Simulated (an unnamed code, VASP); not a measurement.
# Cross-check of GeSe (Pnma) between VASP and the unnamed code, part 2 of 2

Aim: how closely do two programs agree when they are given the same cell, functional and k mesh? The two relaxations start from unlike cells of this crystal (the structure described is the unnamed code's start), so only their ends are compared.

VASP 6.6.1 and the unnamed code.

So far: The starting structure; VASP: relaxation of cell and atoms, PBEsol.

**3. The unnamed code: relaxation of cell and atoms, PBEsol**

Level of this step: the unnamed code beside VASP: Kohn-Sham DFT, plane waves, PBEsol (unnamed code).

The unnamed code runs on its default PAW (the set named soft_2) files.

Its own start cell and the same functional, mesh and smearing now go to the unnamed code.

The input, input.yaml:

```yaml
crystal:
  lattice:
    - [11.2560349, 0.0, 0.0]
    - [0.0, 3.7871879, 0.0]
    - [0.0, 0.0, 4.6643635]
  atoms:
    - { symbol: Ge, position: [0.12909864, 0.25, 0.11900173] }
    - { symbol: Ge, position: [0.87090136, 0.75, 0.88099827] }
    - { symbol: Ge, position: [0.37090136, 0.75, 0.61900173] }
    - { symbol: Ge, position: [0.62909864, 0.25, 0.38099827] }
    - { symbol: Se, position: [0.84927919, 0.25, 0.51546856] }
    - { symbol: Se, position: [0.15072081, 0.75, 0.48453144] }
    - { symbol: Se, position: [0.65072081, 0.75, 0.01546856] }
    - { symbol: Se, position: [0.34927919, 0.25, 0.98453144] }
basis:
  ecutwfc: 420
  xc_grid: 2
hamiltonian:
  xc: pbesol
kpoints:
  mp_grid: { grid: [3, 7, 6] }
scf:
  occupations: { method: fermi_dirac, width: 0.01 }
  max_iter: 150
output:
  forces: true
  stress: true
relax:
  f_tol: 0.01
  max_steps: 60
  cell: {}
checkpoint:
  write: "../pbesol.run"
  compress: false
  write_wavefunctions: false
  write_every: 100000
```

Run with:

```
dft run input.yaml --threads 1 --pin off --max-ram 2355MiB --backend cpu --events-out ev --progress --plain --runs-dir out
```

Numbers of over 12 decimals in the logs are rounded to 6 here.

The program printed:

```text
Engine: dft, aarch64-unknown-linux-gnu
Pseudopotentials: kind: paw
Pseudopotential: Ge, paw, valence charge 14, recommended cutoff 420 eV (normal), Ge.paw
Pseudopotential: Se, paw, valence charge 16, recommended cutoff 420 eV (normal), Se.paw
Functional definition: PBEsol
  exchange = pbesol_x
  correlation = pbesol_c
Crystal: 8 atoms, lattice volume = 198.836 Å³
Basis set: ecut = 420 eV, 3887 PW (Γ), exchange–correlation on 160×54×64 points (8 copies of the dense FFT grid, shifted against one another)
Bands: 72, of which v1, the nominal top of the filled ones, is band 60 counted from 1 (59 counted from 0)
Symmetry: 8 space group operations
Space group: Pnma (ITA 62), of the structure as read, at distance tolerance 5.8e-5 Å
k-points: 32 of 126
Non-local potential: Ge, projectors of the file, l = 0: 2, l = 1: 2, l = 2: 3, l = 3: 1
Non-local potential: Se, projectors of the file, l = 0: 2, l = 1: 2, l = 2: 3, l = 3: 1
PAW form: soft (Blöchl's): semilocal exchange-correlation on the pseudo side does not see the compensation charge
PAW frozen core: Ge, regenerated for the run's functional, and the local potential with it (the file was generated under x = pbe(κ = 0.804, μ = 0.219515), c = pbe(β = 0.066725))
PAW frozen core: Se, regenerated for the run's functional, and the local potential with it (the file was generated under x = pbe(κ = 0.804, μ = 0.219515), c = pbe(β = 0.066725))
PAW one-centre angular grid: Ge, 590 points (default); XC on 64 Gauss nodes
PAW one-centre angular grid: Se, 590 points (default); XC on 64 Gauss nodes
Initial density: superposition of atomic densities (neutral atoms: chi_scale 0, normalization atom), corrected by the library's trained network
Initial wavefunctions: pseudopotential atomic-orbital guess
Functional: x = pbesol(κ = 0.804, μ = 0.123457), c = pbesol(β = 0.046)
SCF iter   1: F=—  HF=-38712.451620 eV  |F-HF|=—  |Δ(HF+E_count)|=         —  Δρ=2.46e-3  dr2=2.18e-2  ethr=1.77e-3  ⟨swp⟩=6.1  Hψ=8011  notcnv=0  defer=1
preconditioner: auto → Resta (q_TF=auto, 2.508 Å⁻¹)  ε∞=4.4  [insulator: Δε(μ)=0.774 eV  Ē_g=9.088 eV  σ=0.010 eV  W_gap=1.00  n_scr=56 (ndim 8)  ℏωp=16.7 eV  f_vac=0.011  D(μ)=0.00/eV (n_scr^D=0)  ε∞_Penn≈4.4]
SCF iter   2: F=—  HF=-38712.443730 eV  |F-HF|=—  |Δ(HF+E_count)|=   7.89e-3  Δρ=1.16e-3  dr2=3.30e-3  ethr=1.82e-5  ⟨swp⟩=3.0  Hψ=4801  notcnv=0  defer=160
SCF iter   3: F=—  HF=-38712.443510 eV  |F-HF|=—  |Δ(HF+E_count)|=   2.20e-4  Δρ=5.00e-4  dr2=5.76e-4  ethr=2.75e-6  ⟨swp⟩=2.0  Hψ=2746  notcnv=0  defer=160
SCF iter   4: F=—  HF=-38712.443554 eV  |F-HF|=—  |Δ(HF+E_count)|=   4.48e-5  Δρ=1.21e-4  dr2=3.55e-5  ethr=4.80e-7  ⟨swp⟩=2.0  Hψ=2932  notcnv=0  defer=160
SCF iter   5: F=—  HF=-38712.443567 eV  |F-HF|=—  |Δ(HF+E_count)|=   1.22e-5  Δρ=4.75e-5  dr2=3.72e-6  ethr=2.96e-8  ⟨swp⟩=2.0  Hψ=3489  notcnv=0  defer=160
SCF iter   6: F=—  HF=-38712.443567 eV  |F-HF|=—  |Δ(HF+E_count)|=   5.04e-9  Δρ=1.86e-5  dr2=5.10e-7  ethr=3.10e-9  ⟨swp⟩=2.0  Hψ=3424  notcnv=0  defer=160
SCF iter   7: F=-38712.443567 eV  HF=-38712.443567 eV  |F-HF|=1.04e-8  |Δ(HF+E_count)|=   4.62e-7  Δρ=3.64e-6  dr2=2.30e-8  ethr=8.33e-11  ⟨swp⟩=4.0  Hψ=7551  notcnv=0
SCF 1 converged in 7 iterations: F = -38712.443567 eV  dr2 = 2.30e-8
  greatest PAW one-centre occupation: 1.000 electrons in one spin orbital (limit 2), on the Se atom at site 5 (counted from 0), in its partial waves of l = 2
relax step   1: F+E_penalty+E_count = -38712.44356715 eV  Δ(F+E_penalty+E_count) = +0.000e0 eV  max|allowed force component| = 1.209e-1 eV/Å  Δτ_max = 0.0000 Å  P = -1.394 GPa  Ω = 198.836 Å³  (7 SCF iters, dr2 threshold 1.00e-7 eV, accepted)
[...]
relax step   6: F+E_penalty+E_count = -38712.68084981 eV  Δ(F+E_penalty+E_count) = -1.812e-3 eV  max|allowed force component| = 1.603e-2 eV/Å  Δτ_max = 0.0158 Å  P = +0.156 GPa  Ω = 175.741 Å³  energy of the carried Pulay correction = +2.910e-3 eV  (6 SCF iters, dr2 threshold 1.73e-7 eV, accepted)
[...]
relax step   7: F+E_penalty+E_count = -38712.68181176 eV  Δ(F+E_penalty+E_count) = -9.619e-4 eV  max|allowed force component| = 1.455e-2 eV/Å  Δτ_max = 0.0127 Å  P = -0.002 GPa  Ω = 176.240 Å³  energy of the carried Pulay correction = +2.843e-3 eV  (6 SCF iters, dr2 threshold 1.25e-7 eV, accepted)
[...]
relax step   8: F+E_penalty+E_count = -38712.68221279 eV  Δ(F+E_penalty+E_count) = -4.010e-4 eV  max|allowed force component| = 3.303e-3 eV/Å  Δτ_max = 0.0149 Å  P = -0.026 GPa  Ω = 176.452 Å³  energy of the carried Pulay correction = +2.815e-3 eV  (6 SCF iters, dr2 threshold 1.32e-8 eV, accepted)
[...]
relax step   9: F+E_penalty+E_count = -38712.67921558 eV  Δ(F+E_penalty+E_count) = +2.997e-3 eV  max|allowed force component| = 3.298e-3 eV/Å  Δτ_max = 0.0000 Å  P = -0.025 GPa  Ω = 176.452 Å³  stress off target by 3.00e-2 GPa  SCF on the basis re-selected at this cell (its energy is not comparable with the rows above)  (6 SCF iters)
basis re-selected at this cell: Δ(F+E_penalty+E_count) = +2.997e-3 eV, ΔP = +0.001 GPa vs the last step (what re-selecting the basis moved, of the pressure what is left beyond the Pulay correction that the steps carried, after the strain that the cell walked since its last selection, with what the two solves' SCF thresholds leave and, on support functions, any second-order correction that the steps lacked; it is no measure of the basis error at this ecutwfc). The dense FFT grid was sized anew with the basis: this SCF ran on 72×27×30 points, the steps before it on 80×27×32, so part of this shift can come from that change (see relax.cell in the input reference). [rest of the remark cut]
SCF converged after 6 iterations
Free energy (F): -38712.679216 eV
Harris-Foulkes:  -38712.679216 eV  (|F-HF|=2.76e-10)
Internal energy: -38712.679216 eV  (E = F + TS)
E sigma→0 (E₀):  -38712.679216 eV
Fermi energy:    9.389125 eV
--- Per-component energies (eV) ---
  E_band       = -2031.485541
  E_kinetic    = 913.346730
  E_local      = -18356.156384  (includes V_loc(G=0)·N_el)
  E_nonlocal   = -706.459141
  E_hartree    = 8557.565490
  E_xc         = -713.048713
  E_vxc        = -650.348041  (∫ρ·V_xc dr)
  E_paw        = -15368.943479  (= ΣΔE_a)
  E_vpaw       = -346.998648  (= ΣTr[D̂ρ^β])
  E_aug_tail   = -0.001237  (compensation charges beyond the density's cutoff)
  E_ewald      = -13046.688029
  E_core_change = 7.705547  (= ΣΔE_core)
  E_smearing   = -0.000000  (= −TS)
  E_closure    = 0.000000  (closes the sum)
  Σ components = -38712.679216   (vs F -38712.679216, Δ=0.00e0)
--- Forces (eV/Å), atoms counted from 1 ---
  atom   1  Ge     0.00329767     0.00000000     0.00153568
  atom   2  Ge    -0.00329767     0.00000000    -0.00153568
  atom   3  Ge    -0.00329767     0.00000000     0.00153568
  atom   4  Ge     0.00329767     0.00000000    -0.00153568
  atom   5  Se     0.00194205     0.00000000     0.00094606
  atom   6  Se    -0.00194205     0.00000000    -0.00094606
  atom   7  Se    -0.00194205     0.00000000     0.00094606
  atom   8  Se     0.00194205     0.00000000    -0.00094606
  max |Σ_I F_I| component: 6.51e-19 eV/Å
--- Stress (GPa, compression-positive) ---
       -0.030003       0.000000       0.000000
        0.000000      -0.015852       0.000000
        0.000000       0.000000      -0.028441
  P = ⅓ Tr σ = -0.0248 GPa (-0.248 kbar)
--- Relaxed structure (8 steps of the walk, 8 accepted, 1 SCFs on fresh bases) ---
  F+E_penalty+E_count = -38712.67921558 eV   max|allowed force component| = 3.298e-3 eV/Å   (the final SCF, on the basis selected at the relaxed cell)
  cell:  # Å, volume = 176.4524 Å³
    - [10.742737, 0.0, 0.0]
    - [0.0, 3.856932, 0.0]
    - [0.0, 0.0, 4.258637]
  atoms:
    - { symbol: Ge, position: [0.120204, 0.25, 0.105938] }
    - { symbol: Ge, position: [0.879796, 0.750000, 0.894062] }
    - { symbol: Ge, position: [0.379796, 0.750000, 0.605938] }
    - { symbol: Ge, position: [0.620204, 0.25, 0.394062] }
    - { symbol: Se, position: [0.855994, 0.25, 0.493581] }
    - { symbol: Se, position: [0.144006, 0.750000, 0.506419] }
    - { symbol: Se, position: [0.644006, 0.750000, -0.00641915] }
    - { symbol: Se, position: [0.355994, 0.25, 1.006419] }
```

Wall time 3.9 min (1 thread of Arm Neoverse V1, shared host).

**4. Side by side**

Known differences besides the potentials themselves: the data sets hold 120 valence electrons in the unnamed code (on its default PAW (the set named soft_2) files) and 80 in VASP; the cutoff is 420 eV in the unnamed code and 500 eV in VASP; the unnamed code makes its cores anew for this functional, VASP keeps those of its PBE data sets; the unnamed code adds a Pulay correction to the stress that steers its cell, VASP none. Total energies have different zeros and are not compared.

The two programs side by side:

```csv
quantity,unnamed code,VASP,difference
volume (Å³),176.45,176.20,+0.15 %
"edge a after relaxation, in the typed setting (Å)",10.743,10.743,+0.00 %
"edge b after relaxation, in the typed setting (Å)",3.857,3.861,-0.12 %
"edge c after relaxation, in the typed setting (Å)",4.259,4.247,+0.27 %
```

**5. What came out**

| Item | Value |
| --- | --- |
| difference in edge c after relaxation, in the typed setting (relaxation of cell and atoms, PBEsol) | 0.27 % |

In words: The difference in edge c after relaxation, in the typed setting is 0.27 % (relaxation of cell and atoms, PBEsol), within the 1.2 % picked in this series as the mark of a large difference, as far as the stopping tolerances let one tell. The data sets hold unlike numbers of valence electrons (120 in the unnamed code and 80 in VASP), so part of the differences may come from the potentials. Such differences can come from data sets, numerical settings and the points named under the comparisons, not from the functional's error against experiment.

[Lines on the potential files, build, host, timing and source positions are cut from VASP's logs without a mark.]

[Logs are printed without paths, hosts, clocks, repeated set-up lines and the standing remarks that a program may print on its own settings, such as how far it seeks lower states.]

[Hosts, paths, dates, database ids (printed as entryN), source tags and the programs' standing remarks are cut or masked in the printed files.]

[VASP runs that did not converge can be left out without a line of their own.]
